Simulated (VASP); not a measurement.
# Ta, equation of state: which settings are enough?

Ta, Fm-3m (no. 225), 1 atom in the cell. SCAN; PAW potentials Ta_pv (PBE set). VASP 6.6.1.

Wanted: equilibrium volume within 0.2 %; bulk modulus within 1 %.

What the run is for: equation of state; Accuracy asked: standard.

Caution: the series after EDIFF ran at its loose choice, so their scatter is partly unfinished convergence.

The series start from Plane-wave cutoff (eV): 290; Smearing width (eV): 0.03; k-point mesh: 15 × 15 × 15; Volumes: 5 from 0.92 to 1.08; Electronic threshold (eV): 1e-6; Aspherical gradient terms in the spheres (LASPH): yes; Start of each volume: each volume from scratch. Each series keeps the choices made before it, and each single choice may use up half of a tolerance. Times cover all steps of a run.

## Plane-wave cutoff (eV)

| Plane-wave cutoff (eV) | Equilibrium volume (Å³/atom) | Bulk modulus (GPa) | Time (s) |
|---|---|---|---|
| 180 | 18.42 | 184.7 | 113 |
| 220 | 18.13 | 208 | 138 |
| 260 | 18.14 | 204.7 | 184 |
| 290 | 18.14 | 205.4 | 247 |
| 340 | 18.12 | 204.8 | 393 |
| 390 | 18.12 | 205.9 | 390 |
| 470 | 18.12 | 204.7 | 402 |
| 590 (reference) | 18.12 | 204.7 | 434 |

Chosen: 470, the loosest value from which every tighter one stays within half of the tolerance.

## Smearing width (eV)

| Smearing width (eV) | Equilibrium volume (Å³/atom) | Bulk modulus (GPa) |
|---|---|---|
| 0.15 | 18.14 | 200.4 |
| 0.1 | 18.13 | 200.3 |
| 0.07 | 18.13 | 200.8 |
| 0.05 | 18.13 | 202.3 |
| 0.03 | 18.12 | 204.7 |
| 0.02 (reference) | 18.12 | 205.7 |

Chosen: 0.03.

These runs use the 15 × 15 × 15 mesh, and narrower widths need denser meshes.

## k-point mesh

| k-point mesh | Equilibrium volume (Å³/atom) | Bulk modulus (GPa) |
|---|---|---|
| 5 × 5 × 5 | 17.96 | 161.1 |
| 6 × 6 × 6 | 18.21 | 222.6 |
| 8 × 8 × 8 | 18.29 | 194.7 |
| 10 × 10 × 10 | 18.05 | 206.6 |
| 12 × 12 × 12 | 18.14 | 205.5 |
| 15 × 15 × 15 | 18.12 | 204.7 |
| 18 × 18 × 18 | 18.13 | 196.2 |
| 21 × 21 × 21 (reference) | 18.12 | 202.9 |

Chosen: 21 × 21 × 21; the next looser run is off by more than half of the tolerance, so convergence isn't shown beyond this value.

## Volumes

| Volumes | Equilibrium volume (Å³/atom) | Bulk modulus (GPa) | Time (s) |
|---|---|---|---|
| 5 from 0.88 to 1.12 | 18.12 | 203.4 | 660 |
| 5 from 0.92 to 1.08 | 18.12 | 202.9 | 688 |
| 7 from 0.91 to 1.09 (reference) | 18.12 | 203.5 | 1025 |

Chosen: 5 from 0.88 to 1.12.

## Electronic threshold (eV)

| Electronic threshold (eV) | Equilibrium volume (Å³/atom) | Bulk modulus (GPa) |
|---|---|---|
| 0.001 | 18.12 | 203.4 |
| 0.0001 | 18.12 | 203.6 |
| 1e-5 | 18.12 | 203.4 |
| 1e-6 | 18.12 | 203.4 |
| 1e-7 (reference) | 18.12 | 203.2 |

Chosen: 0.001.

## Aspherical gradient terms in the spheres (LASPH)

| Aspherical gradient terms in the spheres (LASPH) | Equilibrium volume (Å³/atom) | Bulk modulus (GPa) |
|---|---|---|
| yes | 18.12 | 203.4 |
| no | 18.11 | 204.7 |

Chosen: yes.

## Start of each volume

| Start of each volume | Equilibrium volume (Å³/atom) | Bulk modulus (GPa) |
|---|---|---|
| each volume from scratch | 18.12 | 203.4 |
| orbitals of the volume before (WAVECAR) | 18.12 | 203.1 |

Chosen: each volume from scratch.

## All choices together

| Input | Equilibrium volume (Å³/atom) | Bulk modulus (GPa) |
|---|---|---|
| the program's defaults (naive) | 18.19 | 219.7 |
| chosen settings | 18.12 | 203.4 |
| reference settings throughout | 18.11 | 203.7 |

The chosen settings stay within the tolerance of the reference run, but the reference itself isn't shown to be converged in: k-point mesh.

## The input

INCAR:
```
SYSTEM = Ta
  ALGO = Normal
  EDIFF = 0.001
  ENCUT = 470
  GGA_COMPAT = .FALSE.
  ISIF = 2
  ISMEAR = -1
  LASPH = .TRUE.
  LCHARG = .FALSE.
  LMIXTAU = .TRUE.
  LREAL = .FALSE.
  LWAVE = .FALSE.
  METAGGA = SCAN
  NELM = 120
  NSW = 0
  PREC = Accurate
  SIGMA = 0.03
```

KPOINTS:
```
Automatic mesh
0
Gamma
  21 21 21
  0 0 0
```

POSCAR.step1:
```
Ta
1.0
    0.0000000000      2.0219791797      2.0219791797
    2.0219791797      0.0000000000      2.0219791797
    2.0219791797      2.0219791797      0.0000000000
Ta
1
Direct
    0.0000000000      0.0000000000      0.0000000000
```

POSCAR.step2:
```
Ta
1.0
    0.0000000000      2.0669266894      2.0669266894
    2.0669266894      0.0000000000      2.0669266894
    2.0669266894      2.0669266894      0.0000000000
Ta
1
Direct
    0.0000000000      0.0000000000      0.0000000000
```

POSCAR.step3:
```
Ta
1.0
    0.0000000000      2.1100000000      2.1100000000
    2.1100000000      0.0000000000      2.1100000000
    2.1100000000      2.1100000000      0.0000000000
Ta
1
Direct
    0.0000000000      0.0000000000      0.0000000000
```

POSCAR.step4:
```
Ta
1.0
    0.0000000000      2.1513830553      2.1513830553
    2.1513830553      0.0000000000      2.1513830553
    2.1513830553      2.1513830553      0.0000000000
Ta
1
Direct
    0.0000000000      0.0000000000      0.0000000000
```

POSCAR.step5:
```
Ta
1.0
    0.0000000000      2.1912325110      2.1912325110
    2.1912325110      0.0000000000      2.1912325110
    2.1912325110      2.1912325110      0.0000000000
Ta
1
Direct
    0.0000000000      0.0000000000      0.0000000000
```

Commands (each step's output is kept before the next begins):
```
cat potpaw_PBE.64/Ta_pv/POTCAR > POTCAR
cp POSCAR.step1 POSCAR
mpirun -np 1 vasp_std > vasp.out
cp POSCAR.step2 POSCAR
mpirun -np 1 vasp_std > vasp.out
cp POSCAR.step3 POSCAR
mpirun -np 1 vasp_std > vasp.out
cp POSCAR.step4 POSCAR
mpirun -np 1 vasp_std > vasp.out
cp POSCAR.step5 POSCAR
mpirun -np 1 vasp_std > vasp.out
```

The chosen input took VASP 6.6.1 527 s on 1 core (Intel Xeon Platinum 8375C @ 2.90GHz (Ice Lake)), a shared host.

## An input that fails: cutoff far too low, on coarse grids (PREC = Low)

It runs to its end, but against the unchanged starting input it is off by 2 % in the equilibrium volume, 13 % in the bulk modulus.

Changes against the starting input:
```
(all steps)
- PREC = Accurate
- NELM = 120
- ENCUT = 290
+ PREC = Low
+ NELM = 84
+ ENCUT = 140
```
